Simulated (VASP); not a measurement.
# Ru6N in VASP: notebook

Ru6N is run at these levels: RPBE; tasks: single point.

Program: VASP 6.6.1. These are calculated values, not measurements. Logs are shortened: lines on timing, memory, paths and dates and some standing lists are left out, and cuts for length are marked.

## 1. The cell of the first run

The cell holds a slab with vacuum, 14 atoms: a = 5.467 Å, b = 5.467 Å, c = 24.417 Å, α = 90.00°, β = 90.00°, γ = 120.00°.

## 2. Single point, RPBE

Contents of INCAR:

```
ALGO = Normal
DIPOL = 0.5 0.5 0.462
EDIFF = 1E-7
ENCUT = 520
GGA = RP
IDIPOL = 3
ISIF = 2
ISMEAR = 0
LASPH = T
LCHARG = F
LDIPOL = T
LREAL = F
LWAVE = F
NBANDS = 102
NELM = 100
PREC = Accurate
SIGMA = 0.1
```

Contents of KPOINTS:

```
k-points
0
Gamma
  6 6 1
```

Contents of POSCAR:

```
Ru6N
1.0
    5.4665859238      0.0000000000      0.0000000000
   -2.7332929619      4.7342022820      0.0000000000
    0.0000000000      0.0000000000     24.4165232775
Ru N
12 2
Direct
    0.1666666667      0.3333333333      0.3481249113
    0.1666666667      0.8333333333      0.3481249113
    0.6666666667      0.3333333333      0.3481249113
    0.6666666667      0.8333333333      0.3481249113
    0.3333333333      0.1666666667      0.4325436285
    0.3335314343      0.6667657171      0.4337202523
    0.8332342829      0.1664685657      0.4337202523
    0.8332342829      0.6667657171      0.4337202523
    0.1672831676      0.3327168324      0.5180377875
    0.1672831676      0.8345663351      0.5180377875
    0.6654336649      0.3327168324      0.5180377875
    0.6666666667      0.8333333333      0.5234483241
    0.6666666667      0.8333333333      0.6059180792
    0.6666666667      0.8333333333      0.6519378128
```

Potentials or basis: VASP PAW PBE potentials, release 64 (Ru_pv, N).

On the command line:

```
$ cat potpaw_PBE.64/Ru_pv/POTCAR potpaw_PBE.64/N/POTCAR > POTCAR
$ mpirun -np 1 vasp_std > vasp.out
```

OUTCAR:

```text
EDIFF = 1E-7
   ENCUT = 520
   GGA = RP
   ISIF = 2
   ISMEAR = 0
   LASPH = T
   LREAL = F
   NELM = 100
   PREC = Accurate

 ion  position               nearest neighbor table
   1  0.167  0.333  0.348-   5 2.60   7 2.62   6 2.62   3 2.73   3 2.73   2 2.73   2 2.73   4 2.73
                             4 2.73
   2  0.167  0.833  0.348-   5 2.60   6 2.62   8 2.62   4 2.73   4 2.73   3 2.73   1 2.73   1 2.73
                             3 2.73
   3  0.667  0.333  0.348-   5 2.60   7 2.62   8 2.62   1 2.73   1 2.73   2 2.73   4 2.73   4 2.73
                             2 2.73
   4  0.667  0.833  0.348-   8 2.62   6 2.62   7 2.62   2 2.73   2 2.73   1 2.73   3 2.73   3 2.73
                             1 2.73
   5  0.333  0.167  0.433-   1 2.60   3 2.60   2 2.60   9 2.61  11 2.61  10 2.61   7 2.73   6 2.73
                             8 2.73   8 2.73   7 2.73   6 2.73
   6  0.334  0.667  0.434-  10 2.60   9 2.60   4 2.62   2 2.62   1 2.62  12 2.70   8 2.73   7 2.73
                             5 2.73   5 2.73   8 2.73   7 2.73
   7  0.833  0.166  0.434-   9 2.60  11 2.60   4 2.62   3 2.62   1 2.62  12 2.70   8 2.73   6 2.73
                             5 2.73   5 2.73   8 2.73   6 2.73
   8  0.833  0.667  0.434-  10 2.60  11 2.60   4 2.62   2 2.62   3 2.62  12 2.70   6 2.73   7 2.73
                             5 2.73   5 2.73   6 2.73   7 2.73
   9  0.167  0.333  0.518-   7 2.60   6 2.60   5 2.61  11 2.72  10 2.72  12 2.74  12 2.74  11 2.74
                            10 2.74
  10  0.167  0.835  0.518-   8 2.60   6 2.60   5 2.61   9 2.72  11 2.72  12 2.74  12 2.74   9 2.74
                            11 2.74
  11  0.665  0.333  0.518-   7 2.60   8 2.60   5 2.61   9 2.72  10 2.72  12 2.74  12 2.74   9 2.74
                            10 2.74
  12  0.667  0.833  0.523-  13 2.01   8 2.70   6 2.70   7 2.70  10 2.74  10 2.74   9 2.74  11 2.74
                            11 2.74   9 2.74
  13  0.667  0.833  0.606-  14 1.12  12 2.01
  14  0.667  0.833  0.652-  13 1.12

  LATTYP: Found a hexagonal cell.
 ALAT       =     5.4665859238
 C/A-ratio  =     4.4665031553

  Lattice vectors:

 A1 = (   5.4665859238,   0.0000000000,   0.0000000000)
 A2 = (  -2.7332929619,   4.7342022820,   0.0000000000)
 A3 = (   0.0000000000,   0.0000000000,  24.4165232775)

Analysis of symmetry for initial positions (statically):
=====================================================================
 Subroutine PRICEL returns:
 Original cell was already a primitive cell.

 Routine SETGRP: Setting up the symmetry group for a
 hexagonal supercell.

 Subroutine GETGRP returns: Found  6 space group operations
 (whereof  2 operations were pure point group operations)
 out of a pool of 24 trial point group operations.

[... 147 lines left out ...]
   GGA     = RP    functional components
   LHFCALC =     F    Hartree Fock is set to
   AEXX    =    0.0000 exact exchange contribution
   IVDW    =     0    specifies the selected vdW correction
   LEPSILON=     F    determine dielectric tensor
   LRPA    =     F    only Hartree local field effects (RPA)
 non-spin polarized calculation
 Gauss-broadening in eV      SIGMA  =   0.10
  energy-cutoff  :      520.00
  volume of cell :      631.90
 maximum number of plane-waves:     17032
 NGX is ok and might be reduce to    42
   NGX = 21   NGY = 21   NGZ = 91

 dipolmoment           0.000000      0.000000     -0.000929 electrons x Angstroem

 number of electron     177.9999988 magnetization

 dipolmoment           0.000000      0.000000      0.015613 electrons x Angstroem

 Free energy of the ion-electron system (eV)
  ---------------------------------------------------
  ext. energy  EPLUGINS =         0.00000000
  ---------------------------------------------------
  free energy    TOTEN  =      -112.20888401 eV

  energy without entropy =     -112.14852971  energy(sigma->0) =     -112.17870686

 E-fermi :   0.1112     XC(G=0):  -4.8429

 val. band max:        0.0977219878   @ k =   0.5000   0.0000   0.0000
 cond. band min:       0.1180207548   @ k =   0.3333   0.3333   0.0000
 fundamental gap:      0.0202987670
 Fermi energy:         0.1112052561

 k-point     1 :       0.0000    0.0000    0.0000
  band No.  band energies     occupation
      1     -43.7313      2.00000
      2     -43.7313      2.00000
      3     -43.6801      2.00000
      4     -43.6268      2.00000
      5     -43.4983      2.00000
      6     -43.4375      2.00000
[... 717 lines left out ...]
    100       0.8727      0.00000
    101       0.9068      0.00000
 [bands above 101 left out]

------------------------ aborting loop because EDIFF is reached ----------------------------------------

 vacuum level on the upper side and lower side of the slab       (xc-potential included)         0.008        -0.095

  FORCE on cell =-STRESS in cart. coord.  units (eV):
  Direction    XX          YY          ZZ          XY          YZ          ZX
  --------------------------------------------------------------------------------------
  -------------------------------------------------------------------------------------
  Total       -8.9325625     -8.9325625      1.3578147      0.0000000     -0.0000000     -0.0000000
  in kB      -22.6485202    -22.6485202      3.4427403      0.0000000     -0.0000000     -0.0000000
  external PRESSURE =     -13.9514334 kB  Pullay stress =       0.0000000 kB

 VOLUME and BASIS-vectors are now :
 -----------------------------------------------------------------------------
  energy-cutoff  :      520.00
  volume of cell :      631.90
      direct lattice vectors                 reciprocal lattice vectors
     5.466585924  0.000000000  0.000000000     0.182929531  0.105614414  0.000000000
    -2.733292962  4.734202282  0.000000000     0.000000000  0.211228828  0.000000000
     0.000000000  0.000000000 24.416523278     0.000000000  0.000000000  0.040955872

 POSITION                                       TOTAL-FORCE (eV/Angst)
 -----------------------------------------------------------------------------------
      0.00000      1.57807      8.50000        -0.042581      0.024584     -0.030761
     -1.36665      3.94517      8.50000        -0.000000     -0.049168     -0.030761
      2.73329      1.57807      8.50000         0.042581      0.024584     -0.030761
      1.36665      3.94517      8.50000        -0.000000      0.000000      0.054019
      1.36665      0.78903     10.56121        -0.000000      0.000000      0.019976
      0.00081      3.15660     10.58994         0.005206      0.003006     -0.002482
      4.09994      0.78810     10.58994        -0.000000     -0.006011     -0.002482
      2.73248      3.15660     10.58994        -0.005206      0.003006     -0.002482
      0.00506      1.57515     12.64868         0.005128     -0.002961      0.007405
     -1.36665      3.95101     12.64868        -0.000000      0.005921      0.007405
      2.72824      1.57515     12.64868        -0.005128     -0.002961      0.007405
      1.36665      3.94517     12.78079        -0.000000      0.000000      0.031615
      1.36665      3.94517     14.79441        -0.000000     -0.000000     -1.341595
      1.36665      3.94517     15.91805        -0.000000      0.000000      1.313496
 -----------------------------------------------------------------------------------
    total drift:                                0.000000     -0.000000      0.003147

  FREE ENERGIE OF THE ION-ELECTRON SYSTEM (eV)
  ---------------------------------------------------
  free  energy   TOTEN  =      -112.2088840096 eV

  energy  without entropy=     -112.1485297078  energy(sigma->0) =     -112.17870686

 vacuum level on the upper side and lower side of the slab         5.030         4.921
```

It took 15 min on 1 thread of Intel Xeon 6975P-C (Granite Rapids), shared host; peak memory 0.83 GiB.

What came out:

| Item | Value |
| --- | --- |
| Free energy | -112.2089 eV |
| Largest force | 1.342 eV/Å |
| Band gap on the k mesh | zero (bands 89 and 90 overlap by 0.80 eV) |

Forces on the atoms (eV/Å):
```
Ru  -0.043  0.025 -0.031
Ru   0.000 -0.049 -0.031
Ru   0.043  0.025 -0.031
Ru   0.000  0.000  0.054
Ru   0.000  0.000  0.020
Ru   0.005  0.003 -0.002
Ru   0.000 -0.006 -0.002
Ru  -0.005  0.003 -0.002
Ru   0.005 -0.003  0.007
Ru   0.000  0.006  0.007
Ru  -0.005 -0.003  0.007
Ru   0.000  0.000  0.032
N    0.000  0.000 -1.342
N    0.000  0.000  1.313
```

Caveat: the standard files for N, O and F lose accuracy on very short bonds; the PAW data sets were made with another functional, which shifts forces and pressure a little.

## 3. Single point, RPBE

Contents of INCAR:

```
SYSTEM = Ru6N
ALGO = Normal
DIPOL = 0.5 0.5 0.477
EDIFF = 1E-6
ENCUT = 520
GGA = RP
IDIPOL = 3
ISIF = 2
ISMEAR = 0
LASPH = .TRUE.
LCHARG = .FALSE.
LDIPOL = .TRUE.
LREAL = .FALSE.
LWAVE = .FALSE.
NBANDS = 102
NELM = 100
PREC = Accurate
SIGMA = 0.1
```

Contents of KPOINTS:

```
k-points
0
G
  6 6 1
  0 0 0
```

Contents of POSCAR:

```
Ru6N
1.0
    5.4665859238      0.0000000000      0.0000000000
   -2.7332929619      4.7342022820      0.0000000000
    0.0000000000      0.0000000000     24.4165232775
Ru N
12 2
Direct
    0.1666666667      0.3333333333      0.3481249113
    0.1666666667      0.8333333333      0.3481249113
    0.6666666667      0.3333333333      0.3481249113
    0.6666666667      0.8333333333      0.3481249113
    0.3333310915      0.1666655457      0.4333694112
    0.3333333333      0.6666666667      0.4333880633
    0.8333344543      0.1666655457      0.4333694112
    0.8333344543      0.6666689085      0.4333694112
    0.1666318449      0.3332636898      0.5186268885
    0.1666318449      0.8333681551      0.5186268885
    0.6666666667      0.3333333333      0.5186159040
    0.6667363102      0.8333681551      0.5186268885
    0.0000000000      0.0000000000      0.7160167971
    0.0000000000      0.0000000000      0.7613278599
```

Potentials or basis: VASP PAW PBE potentials, release 64 (Ru_pv, N).

On the command line:

```
$ cat potpaw_PBE.64/Ru_pv/POTCAR potpaw_PBE.64/N/POTCAR > POTCAR
$ mpirun -np 1 vasp_std > vasp.out
```

OUTCAR:

```text
SYSTEM = Ru6N
   EDIFF = 1E-6
   ENCUT = 520
   GGA = RP
   ISIF = 2
   ISMEAR = 0
   LASPH = .TRUE.
   LREAL = .FALSE.
   NELM = 100
   PREC = Accurate

 ion  position               nearest neighbor table
   1  0.167  0.333  0.348-   5 2.61   7 2.61   6 2.61   3 2.73   3 2.73   2 2.73   2 2.73   4 2.73
                             4 2.73
   2  0.167  0.833  0.348-   8 2.61   5 2.61   6 2.61   4 2.73   4 2.73   3 2.73   1 2.73   1 2.73
                             3 2.73
   3  0.667  0.333  0.348-   7 2.61   5 2.61   8 2.61   1 2.73   1 2.73   2 2.73   4 2.73   4 2.73
                             2 2.73
[... 970 lines left out ...]
    -2.733292962  4.734202282  0.000000000     0.000000000  0.211228828  0.000000000
     0.000000000  0.000000000 24.416523278     0.000000000  0.000000000  0.040955872

 POSITION                                       TOTAL-FORCE (eV/Angst)
 -----------------------------------------------------------------------------------
      0.00000      1.57807      8.50000         0.000000     -0.000882     -0.009702
     -1.36665      3.94517      8.50000        -0.000764      0.000441     -0.009702
      2.73329      1.57807      8.50000        -0.000000     -0.000000     -0.011188
      1.36665      3.94517      8.50000         0.000764      0.000441     -0.009702
      1.36664      0.78903     10.58137        -0.000211     -0.000122     -0.001054
     -0.00000      3.15613     10.58183         0.000000     -0.000000      0.002091
      4.09995      0.78903     10.58137         0.000211     -0.000122     -0.001054
      2.73329      3.15615     10.58137         0.000000      0.000244     -0.001054
      0.00000      1.57774     12.66307         0.000000      0.003781      0.009761
     -1.36693      3.94533     12.66307         0.003275     -0.001891      0.009761
      2.73329      1.57807     12.66280         0.000000     -0.000000      0.010145
      1.36693      3.94533     12.66307        -0.003275     -0.001891      0.009761
      0.00000      0.00000     17.48264         0.000000     -0.000000     -1.735686
      0.00000      0.00000     18.58898         0.000000      0.000000      1.737624
 -----------------------------------------------------------------------------------
    total drift:                               -0.000002      0.000001     -0.000718

  FREE ENERGIE OF THE ION-ELECTRON SYSTEM (eV)
  ---------------------------------------------------
  free  energy   TOTEN  =      -111.9647235822 eV

  energy  without entropy=     -111.9166285421  energy(sigma->0) =     -111.94067606

 vacuum level on the upper side and lower side of the slab         4.778         4.773
```

Wall time 13 min (1 thread of Intel Xeon 6975P-C (Granite Rapids), shared host); peak memory 0.82 GiB.

Results:

```yaml
Free_energy: -111.9647 eV
Largest_force: 1.738 eV/Å
Band_gap_on_the_k_mesh: zero (bands 89 and 90 overlap by 0.90 eV)
```

Forces on the atoms (eV/Å):
```
Ru   0.000 -0.001 -0.010
Ru  -0.001  0.000 -0.010
Ru   0.000  0.000 -0.011
Ru   0.001  0.000 -0.010
Ru   0.000  0.000 -0.001
Ru   0.000  0.000  0.002
Ru   0.000  0.000 -0.001
Ru   0.000  0.000 -0.001
Ru   0.000  0.004  0.010
Ru   0.003 -0.002  0.010
Ru   0.000  0.000  0.010
Ru  -0.003 -0.002  0.010
N    0.000  0.000 -1.736
N    0.000  0.000  1.738
```

Caveat: the standard files for N, O and F lose accuracy on very short bonds; the PAW data sets were made with another functional, which shifts forces and pressure a little.

The gap in the log of VASP goes by the Fermi energy; the results here count the filled bands.